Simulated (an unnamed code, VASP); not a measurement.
# LiF in two plane-wave programs

Wanted: the spread between two codes on one cell, functional and k mesh. Of the first pair: The cell is taken from a series of runs on this material, whose earlier steps may have relaxed, scaled, displaced or heated it; both programs get it as it stands.

Main program and level: unnamed code; plane waves, with VASP 6.6.1 beside it; LDA.

**1. Set-up**

Symmetry: Pm-3m, No. 221, cubic system. Conventional cell: a = 2.466 Å, b = 2.466 Å, c = 2.466 Å, α = 90.00°, β = 90.00°, γ = 90.00°. Nearest to Li lie 8 F at 2.14 Å. Nearest to F lie 8 Li at 2.14 Å. Farther neighbours and most contacts between anions are not listed.

As a file:

```
Li F
1.0
     2.46597    0.00000    0.00000
     0.00000    2.46597    0.00000
     0.00000    0.00000    2.46597
Li F
1 1
Direct
  0.00000 0.00000 0.00000
  0.50000 0.50000 0.50000
```

**2. VASP: relaxation of cell and atoms, LDA, pair 1**

The relaxed volume is the usual yardstick between codes: in a stiff, nearly cubic crystal its relative difference is about their pressure difference at one cell divided by the bulk modulus.

Lines of VASP's logs that name or quote its potential files are left out.

File INCAR:

```
SYSTEM = LiF
PREC = Accurate
ENCUT = 750
EDIFF = 1E-07
NELM = 120
ISMEAR = 0
SIGMA = 0.02
LREAL = .FALSE.
ALGO = Normal
GGA = PW92
NBANDS = 11
LORBIT = 11
LWAVE = .FALSE.
LCHARG = .FALSE.
ISIF = 3
IBRION = 2
NSW = 80
EDIFFG = -0.005
LASPH = .TRUE.
GGA_COMPAT = .FALSE.
NELMIN = 4
EFERMI = MIDGAP
KPAR = 2
```

File POSCAR:

```
LiF
1.0
    2.4659720000      0.0000000000      0.0000000000
    0.0000000000      2.4659720000      0.0000000000
    0.0000000000      0.0000000000      2.4659720000
Li F
1 1
Direct
    0.0000000000      0.0000000000      0.0000000000
    0.5000000000      0.5000000000      0.5000000000
```

File KPOINTS:

```
Automatic mesh
0
Gamma
8 8 8
0 0 0
```

Potentials, in the order of the species: Li_sv and F (LDA family, release 64).

Run with:

```sh
> mpirun -np 2 vasp_std
```

Numbers of over 12 decimals in the logs are rounded to 6 here.

What it wrote:

```text
[banner, memory and clock lines left out]
running    2 mpi-ranks, on    1 nodes
 distrk:  each k-point on    1 cores,    2 groups
 distr:  one band on    1 cores,    1 groups

 POSCAR found type information on POSCAR LiF
 POSCAR found :  2 types and       2 ions
|                                                                             |
|               ----> ADVICE to this user running VASP <----                  |
|                                                                             |
|     You enforced a specific xc type in the INCAR file but a different       |
|     [... a line on the potential file left out ...]
|     I HOPE YOU KNOW WHAT YOU ARE DOING!                                     |
|                                                                             |

 LDA part: xc-table for (Slater(with rela. corr.)+PW92), standard interpolation
 POSCAR, INCAR and KPOINTS ok, starting setup
 FFT: planning ... GRIDC
 FFT: planning ... GRID_SOFT
 FFT: planning ... GRID
 WAVECAR not read
 entering main loop
       N       E                     dE             d eps       ncg     rms          rms(c)
DAV:   1     0.428380948881E+02    0.42838E+02   -0.68351E+03   778   0.123E+03
DAV:   2    -0.882795667365E+01   -0.51666E+02   -0.50742E+02   925   0.231E+02
DAV:   3    -0.104109222640E+02   -0.15830E+01   -0.15792E+01   972   0.355E+01
DAV:   4    -0.104327831740E+02   -0.21861E-01   -0.21850E-01   905   0.438E+00
DAV:   5    -0.104331108630E+02   -0.32769E-03   -0.32769E-03   944   0.424E-01    0.419E+00
DAV:   6    -0.994972533039E+01    0.48339E+00   -0.22262E+00   845   0.975E+00    0.132E+00
DAV:   7    -0.992998553101E+01    0.19740E-01   -0.18583E-02  1018   0.124E+00    0.775E-01
DAV:   8    -0.991956180108E+01    0.10424E-01   -0.13568E-02  1097   0.119E+00    0.994E-02
DAV:   9    -0.991955960824E+01    0.21928E-05   -0.62070E-04   887   0.257E-01    0.418E-02
DAV:  10    -0.991956524171E+01   -0.56335E-05   -0.39757E-05   928   0.528E-02    0.550E-03
DAV:  11    -0.991956473639E+01    0.50532E-06   -0.12345E-06  1060   0.974E-03    0.201E-03
DAV:  12    -0.991956468128E+01    0.55109E-07   -0.26822E-07   857   0.457E-03
   1 F= -.99195647E+01 E0= -.99195647E+01  d E =-.991956E+01
 curvature:   0.00 expect dE= 0.000E+00 dE for cont linesearch  0.000E+00
 trial: gam= 0.00000 g(F)=  0.000E+00 g(S)=  0.230E-03 ort = 0.000E+00 (trialstep = 0.100E+01)
 search vector abs. value=  0.230E-03
 bond charge predicted
       N       E                     dE             d eps       ncg     rms          rms(c)
DAV:   1    -0.992120638872E+01   -0.16417E-02   -0.27187E-02   782   0.148E+00    0.316E-01
DAV:   2    -0.991977570307E+01    0.14307E-02   -0.77758E-03   848   0.627E-01    0.608E-02
DAV:   3    -0.991974002615E+01    0.35677E-04   -0.57223E-05   897   0.749E-02    0.345E-02
DAV:   4    -0.991972244876E+01    0.17577E-04   -0.18559E-05  1100   0.363E-02    0.246E-03
DAV:   5    -0.991972244867E+01    0.86288E-10   -0.63148E-07   848   0.794E-03
   2 F= -.99197224E+01 E0= -.99197224E+01  d E =-.157767E-03
 trial-energy change:   -0.000158  1 .order   -0.000161   -0.000230   -0.000092
 step:   1.8623(harm=  1.6620)  dis= 0.00000  next Energy=    -9.919760 (dE=-0.195E-03)
 bond charge predicted
       N       E                     dE             d eps       ncg     rms          rms(c)
DAV:   1    -0.992084799966E+01   -0.11256E-02   -0.20225E-02   779   0.127E+00    0.272E-01
DAV:   2    -0.991978506073E+01    0.10629E-02   -0.57566E-03   845   0.540E-01    0.526E-02
DAV:   3    -0.991975847631E+01    0.26584E-04   -0.42187E-05   889   0.646E-02    0.298E-02
DAV:   4    -0.991974538645E+01    0.13090E-04   -0.13858E-05  1100   0.313E-02    0.212E-03
DAV:   5    -0.991974538740E+01   -0.95679E-09   -0.47205E-07   842   0.688E-03
   3 F= -.99197454E+01 E0= -.99197454E+01  d E =-.180706E-03
 curvature:  -0.75 expect dE=-0.321E-05 dE for cont linesearch -0.321E-05
 trial: gam= 0.00000 g(F)=  0.332E-62 g(S)=  0.425E-05 ort =-0.313E-04 (trialstep = 0.117E+01)
 search vector abs. value=  0.425E-05
 reached required accuracy - stopping structural energy minimisation
```

From OUTCAR (step 2):

```text
ion  position               nearest neighbor table
   1  0.000  0.000  0.000-   2 2.14   2 2.14   2 2.14   2 2.14   2 2.14   2 2.14   2 2.14   2 2.14

  LATTYP: Found a simple cubic cell.
 ALAT       =     2.4659720000

 Subroutine GETGRP returns: Found 48 space group operations
 (whereof 48 operations were pure point group operations)

The static configuration has the point symmetry O_h .

 Found     35 irreducible k-points:

   k-points           NKPTS =     35   k-points in BZ     NKDIM =     35   number of bands    NBANDS=     11

   dimension x,y,z NGX =    24 NGY =   24 NGZ =   24
   dimension x,y,z NGXF=    48 NGYF=   48 NGZF=   48

   ENCUT  =  750.0 eV  55.12 Ry    7.42 a.u.   5.51  5.51  5.51*2*pi/ulx,y,z

   NELECT =      10.0000    total number of electrons

 k-points in reciprocal lattice and weights: Automatic mesh
   0.00000000  0.00000000  0.00000000       0.002
   0.12500000  0.00000000  0.00000000       0.012
   0.25000000  0.00000000  0.00000000       0.012
   0.37500000  0.00000000  0.00000000       0.012
   0.50000000  0.00000000  0.00000000       0.006
   0.12500000  0.12500000  0.00000000       0.023
   0.25000000  0.12500000  0.00000000       0.047
   0.37500000  0.12500000  0.00000000       0.047
   0.50000000  0.12500000  0.00000000       0.023
[...]
0.50000000  0.50000000  0.37500000       0.012
   0.50000000  0.50000000  0.50000000       0.002

 average (electrostatic) potential at core
       1 -63.5622       2 -75.5098

 E-fermi :   4.8879

 k-point     1 :       0.0000    0.0000    0.0000
  band No.  band energies     occupation
      1     -40.8560      2.00000
      2     -20.2457      2.00000
      3      -0.1111      2.00000
      4      -0.1111      2.00000
      5      -0.1111      2.00000
      6       9.0667      0.00000
      7      19.8479      0.00000
      8      19.8479      0.00000
      9      22.6128      0.00000
     10      22.6128      0.00000
    ...

 k-point     2 :       0.1250    0.0000    0.0000
  band No.  band energies     occupation
      1     -40.8436      2.00000
      2     -20.1662      2.00000
      3      -0.7325      2.00000
      4      -0.0432      2.00000
      5      -0.0432      2.00000
      6       9.4013      0.00000
      7      18.1628      0.00000
      8      20.2339      0.00000
      9      22.5106      0.00000
     10      22.5106      0.00000
    ...

 k-point     3 :       0.2500    0.0000    0.0000
  band No.  band energies     occupation
      1     -40.8136      2.00000
      2     -19.9661      2.00000
      3      -2.0407      2.00000
      4       0.1247      2.00000
      5       0.1247      2.00000
      6       9.9198      0.00000
      7      16.5964      0.00000
      8      21.3900      0.00000
      9      22.2213      0.00000
     10      22.2213      0.00000
    ...

  Total        0.0076677      0.0076677      0.0076677      0.0000000      0.0000000      0.0000000
  in kB        0.8254969      0.8254969      0.8254969      0.0000000      0.0000000      0.0000000
  external PRESSURE =       0.8254969 kB  Pullay stress =       0.0000000 kB

  energy-cutoff  :      750.00
  volume of cell :       14.88
      direct lattice vectors                 reciprocal lattice vectors
     2.459729900  0.000000000 -0.000000000     0.406548703 -0.000000000 -0.000000000
     0.000000000  2.459729900  0.000000000    -0.000000000  0.406548703 -0.000000000
     0.000000000  0.000000000  2.459729900     0.000000000 -0.000000000  0.406548703

 POSITION                                       TOTAL-FORCE (eV/Angst)
 -----------------------------------------------------------------------------------
      0.00000      0.00000      0.00000         0.000000      0.000000      0.000000
      1.22986      1.22986      1.22986        -0.000000     -0.000000      0.000000
 -----------------------------------------------------------------------------------
    total drift:                                0.000000     -0.000000     -0.000000

  FREE ENERGIE OF THE ION-ELECTRON SYSTEM (eV)
  ---------------------------------------------------
  free  energy   TOTEN  =        -9.9197453874 eV

  energy  without entropy=       -9.9197453874  energy(sigma->0) =       -9.91974539

 reached required accuracy - stopping structural energy minimisation

 total charge
# of ion       s       p       d       tot
------------------------------------------
    1        2.012   0.061   0.000   2.073
    2        1.721   4.386   0.000   6.107
--------------------------------------------------
tot          3.733   4.447   0.000   8.180

[... 3 further parts left out ...]
```

**3. The unnamed code: relaxation of cell and atoms, LDA, pair 1**

The unnamed code runs on its default PAW (the set named soft_2) files.

The same cell, functional (in two slightly different forms), mesh and smearing now go to the unnamed code, which takes its cutoff from its data sets.

File input.yaml:

```yaml
crystal:
  lattice:
    - [2.4659716441, 0.0, 0.0]
    - [0.0, 2.4659716441, 0.0]
    - [0.0, 0.0, 2.4659716441]
  atoms:
    - { symbol: Li, position: [0.0, 0.0, 0.0] }
    - { symbol: F, position: [0.5, 0.5, 0.5] }
kpoints:
  mp_grid: { grid: [8, 8, 8] }
hamiltonian:
  xc: lda
scf:
  occupations: { method: gaussian, width: 0.02 }
output:
  forces: true
  stress: true
  eigenvalues: true
  write_density: true
  write_potential: true
  elf: true
  volumetric_format: npy
relax:
  adjacent_minimum: "off"
  f_tol: 0.005
  max_steps: 80
  cell: { stress_tol: 0.05 }
```

Run with:

```sh
> dft run input.yaml --threads 4 --pin off --max-ram 7168MiB --backend cpu --events-out ev --progress --plain --runs-dir out
```

What it wrote:

```text
Engine: dft, aarch64-unknown-linux-gnu
Pseudopotentials: kind: paw
Pseudopotential: Li, paw, valence charge 3, recommended cutoff 420 eV (normal), Li.paw
Pseudopotential: F, paw, valence charge 7, recommended cutoff 420 eV (normal), F.paw
Functional definition: SPW92
  exchange = slater_x
  correlation = pw_c
Crystal: 2 atoms, lattice volume = 14.996 Å³
Basis set: ecut = 420 eV, 257 PW (Γ)
Bands: 9, of which v1, the nominal top of the filled ones, is band 5 counted from 1 (4 counted from 0)
Symmetry: 48 space group operations
Space group: Pm-3m (ITA 221), of the structure as read, at distance tolerance 2.5e-5 Å
k-points: 35 of 512
Non-local potential: Li, projectors of the file, l = 0: 3, l = 1: 2, l = 2: 1
Non-local potential: F, projectors of the file, l = 0: 2, l = 1: 2, l = 2: 1
PAW form: soft (Blöchl's): semilocal exchange-correlation on the pseudo side does not see the compensation charge
PAW frozen core: F, regenerated for the run's functional, and the local potential with it (the file was generated under x = pbe(κ = 0.804, μ = 0.219515), c = pbe(β = 0.066725))
PAW one-centre angular grid: Li, 110 points (default); XC on 64 Gauss nodes
PAW one-centre angular grid: F, 110 points (default); XC on 64 Gauss nodes
Initial density: superposition of atomic densities (neutral atoms: chi_scale 0, normalization atom), corrected by the library's trained network
Initial wavefunctions: pseudopotential atomic-orbital guess
Functional: x = slater, c = lda
SCF iter   1: F=—  HF=-998.130713 eV  |F-HF|=—  |Δ(HF+E_count)|=         —  Δρ=2.21e-2  dr2=5.09e-2  ethr=1.77e-3  ⟨swp⟩=5.1  Hψ=1951  notcnv=0
preconditioner: auto → none  [insulator: Δε(μ)=8.049 eV  Ē_g=22.305 eV  σ=0.020 eV  W_gap=1.00  n_scr=6 (ndim 8)  ℏωp=27.1 eV  f_vac=0.000  D(μ)=0.00/eV (n_scr^D=0)  ε∞_Penn≈2.5]
SCF iter   2: F=—  HF=-998.111932 eV  |F-HF|=—  |Δ(HF+E_count)|=   1.88e-2  Δρ=9.67e-3  dr2=5.25e-3  ethr=5.09e-4  ⟨swp⟩=2.8  Hψ=853  notcnv=0
SCF iter   3: F=—  HF=-998.109511 eV  |F-HF|=—  |Δ(HF+E_count)|=   2.42e-3  Δρ=2.11e-3  dr2=3.72e-4  ethr=5.25e-5  ⟨swp⟩=2.3  Hψ=573  notcnv=0
SCF iter   4: F=—  HF=-998.109169 eV  |F-HF|=—  |Δ(HF+E_count)|=   3.42e-4  Δρ=3.93e-4  dr2=7.25e-6  ethr=3.72e-6  ⟨swp⟩=2.1  Hψ=568  notcnv=0
SCF iter   5: F=—  HF=-998.109160 eV  |F-HF|=—  |Δ(HF+E_count)|=   8.50e-6  Δρ=4.91e-5  dr2=3.11e-7  ethr=7.25e-8  ⟨swp⟩=3.0  Hψ=490  notcnv=0
SCF iter   6: F=-998.109160 eV  HF=-998.109160 eV  |F-HF|=2.24e-10  |Δ(HF+E_count)|=   1.17e-7  Δρ=1.92e-6  dr2=4.16e-10  ethr=1.00e-9  ⟨swp⟩=6.6  Hψ=1429  notcnv=0
SCF 1 converged in 6 iterations: F = -998.109160 eV  dr2 = 4.16e-10
  greatest PAW one-centre occupation: 1.000 electrons in one spin orbital (limit 2), on the Li atom at site 0 (counted from 0), in its partial waves of l = 0
relax step   1: F+E_penalty+E_count = -998.10916033 eV  Δ(F+E_penalty+E_count) = +0.000e0 eV  max|allowed force component| = 5.403e-30 eV/Å  Δτ_max = 0.0000 Å  P = -0.015 GPa  Ω = 14.996 Å³  (6 SCF iters, dr2 threshold 1.00e-7 eV, accepted)
Initial density: handed on by an earlier stage of this run
Initial wavefunctions: pseudopotential atomic-orbital guess (no wavefunctions were taken with the density)
iter 1 solved again at ethr=5.89e-6 eV; its pass at ethr=3.10e-3 eV (dr2=5.89e-4 eV) is discarded
SCF iter   1: F=—  HF=-998.109160 eV  |F-HF|=—  |Δ(HF+E_count)|=         —  Δρ=3.31e-6  dr2=6.17e-10  ethr=5.89e-6  ⟨swp⟩=1.4  Hψ=2552  notcnv=0
eigensolver tolerance schedule: the retry pair's looser diagonalisation over-reported the residual by 955077.47 of it (diagonalisation noise at an unbounded share of the residual, at the tolerance the schedule requests for it); recorded, not acted on — ethr = c·dr2/N_el stays at c = 1.0e-1
preconditioner: auto → none  [insulator: Δε(μ)=8.295 eV  Ē_g=22.531 eV  σ=0.020 eV  W_gap=1.00  n_scr=6 (ndim 8)  ℏωp=27.1 eV  f_vac=0.000  D(μ)=0.00/eV (n_scr^D=0)  ε∞_Penn≈2.4]
SCF iter   2: F=—  HF=-998.109160 eV  |F-HF|=—  |Δ(HF+E_count)|=   5.21e-7  Δρ=2.81e-6  dr2=3.34e-10  ethr=6.17e-12  ⟨swp⟩=3.1  Hψ=589  notcnv=0
SCF iter   3: F=—  HF=-998.109160 eV  |F-HF|=—  |Δ(HF+E_count)|=  1.18e-10  Δρ=1.21e-6  dr2=6.45e-11  ethr=3.34e-12  ⟨swp⟩=2.3  Hψ=429  notcnv=0
SCF iter   4: F=-998.109160 eV  HF=-998.109160 eV  |F-HF|=2.39e-12  |Δ(HF+E_count)|=  2.11e-11  Δρ=2.65e-7  dr2=3.71e-12  ethr=1.00e-12  ⟨swp⟩=2.7  Hψ=1115  notcnv=0
SCF 2 converged in 4 iterations: F = -998.109160 eV  dr2 = 3.71e-12
relax step   2: F+E_penalty+E_count = -998.10916033 eV  Δ(F+E_penalty+E_count) = -1.165e-10 eV  max|allowed force component| = 1.586e-30 eV/Å  Δτ_max = 0.0000 Å  P = -0.016 GPa  Ω = 14.996 Å³  stress off target by 1.55e-2 GPa  SCF on the basis re-selected at this cell (its energy is not comparable with the rows above)  (4 SCF iters)
basis re-selected at this cell: Δ(F+E_penalty+E_count) = -1.165e-10 eV, ΔP = -0.000 GPa vs the last step (what re-selecting the basis moved, of the pressure what is left beyond the Pulay correction that the steps carried, after the strain that the cell walked since its last selection, with what the two solves' SCF thresholds leave and, on support functions, any second-order correction that the steps lacked; it is no  [...]
SCF converged after 4 iterations
Free energy (F): -998.109160 eV
Harris-Foulkes:  -998.109160 eV  (|F-HF|=2.39e-12)
Internal energy: -998.109160 eV  (E = F + TS)
E sigma→0 (E₀):  -998.109160 eV
Fermi energy:    6.853007 eV
--- Per-component energies (eV) ---
  E_band       = -108.476161
  E_kinetic    = 229.359449
  E_local      = -605.575054  (includes V_loc(G=0)·N_el)
  E_nonlocal   = 42.869499
  E_hartree    = 210.073674
  E_xc         = -89.935827
  E_vxc        = -116.547324  (∫ρ·V_xc dr)
  E_paw        = -206.207442  (= ΣΔE_a)
  E_vpaw       = -78.731999  (= ΣTr[D̂ρ^β])
  E_aug_tail   = 0.001941  (compensation charges beyond the density's cutoff)
  E_ewald      = -578.808652
  E_core_change = 0.113252  (= ΣΔE_core)
  E_smearing   = -0.000000  (= −TS)
  E_closure    = -0.000000  (closes the sum)
  Σ components = -998.109160   (vs F -998.109160, Δ=0.00e0)
--- Forces (eV/Å), atoms counted from 1 ---
  atom   1  Li     0.00000000     0.00000000    -0.00000000
  atom   2  F      0.00000000    -0.00000000    -0.00000000
  max |Σ_I F_I| component: 3.14e-30 eV/Å
--- Stress (GPa, compression-positive) ---
       -0.015530      -0.000000      -0.000000
       -0.000000      -0.015530       0.000000
        0.000000       0.000000      -0.015530
  P = ⅓ Tr σ = -0.0155 GPa (-0.155 kbar)
--- Band table (eV; the first three rows and the last of 35) ---
  k-point 0: bands = ["-38.8181", "-18.2245", "1.8990", "1.8990", "1.8990", "11.0006", "21.8142", "21.8142", "24.5017"]
  k-point 1: bands = ["-38.8061", "-18.1467", "1.2818", "1.9643", "1.9643", "11.3359", "20.1100", "22.1973", "24.4027"]
  k-point 2: bands = ["-38.7770", "-17.9512", "-0.0147", "2.1295", "2.1295", "11.8639", "18.5322", "23.3451", "24.1250"]
  k-point 34: bands = ["-38.6128", "-16.3515", "0.0305", "0.0305", "0.0305", "13.6598", "13.6598", "13.6598", "28.0996"]
--- Relaxed structure (1 steps of the walk, 1 accepted, 1 SCFs on fresh bases) ---
  F+E_penalty+E_count = -998.10916033 eV   max|allowed force component| = 1.586e-30 eV/Å   (the final SCF, on the basis selected at the relaxed cell)
  cell:  # Å, volume = 14.9956 Å³
    - [2.4659716441, 0.0, 0.0]
    - [0.0, 2.4659716441, 0.0]
    - [0.0, 0.0, 2.4659716441]
  atoms:
    - { symbol: Li, position: [0.0, 0.0, 0.0] }
    - { symbol: F, position: [0.5, 0.5, 0.5] }
```

Run time: 1.1 s. Hardware: 4 threads of Arm Neoverse N1, shared host; peak memory 0.26 GiB.

**4. Comparison**

Known differences besides the potentials themselves: the cutoff is 420 eV in the unnamed code and 750 eV in VASP; VASP's log shows a relativistic correction to its local exchange, the unnamed code's none; the unnamed code adds a Pulay correction to the stress that steers its cell, VASP none. Total energies have different zeros and are not compared.

The two programs side by side:

```csv
quantity,unnamed code,VASP,difference
volume (Å³),15.00,14.88,+0.76 %
"edge a after relaxation, in the typed setting (Å)",2.466,2.460,+0.26 %
```

(Continued in part 2 of 2.)

[Lines on the potential files, build, host, timing and source positions are cut from VASP's logs without a mark.]

[Logs are printed without paths, hosts, clocks, repeated set-up lines and the standing remarks that a program may print on its own settings, such as how far it seeks lower states.]

[Hosts, paths, dates, database ids (printed as entryN), source tags and the programs' standing remarks are cut or masked in the printed files.]

[VASP runs that did not converge can be left out without a line of their own.]
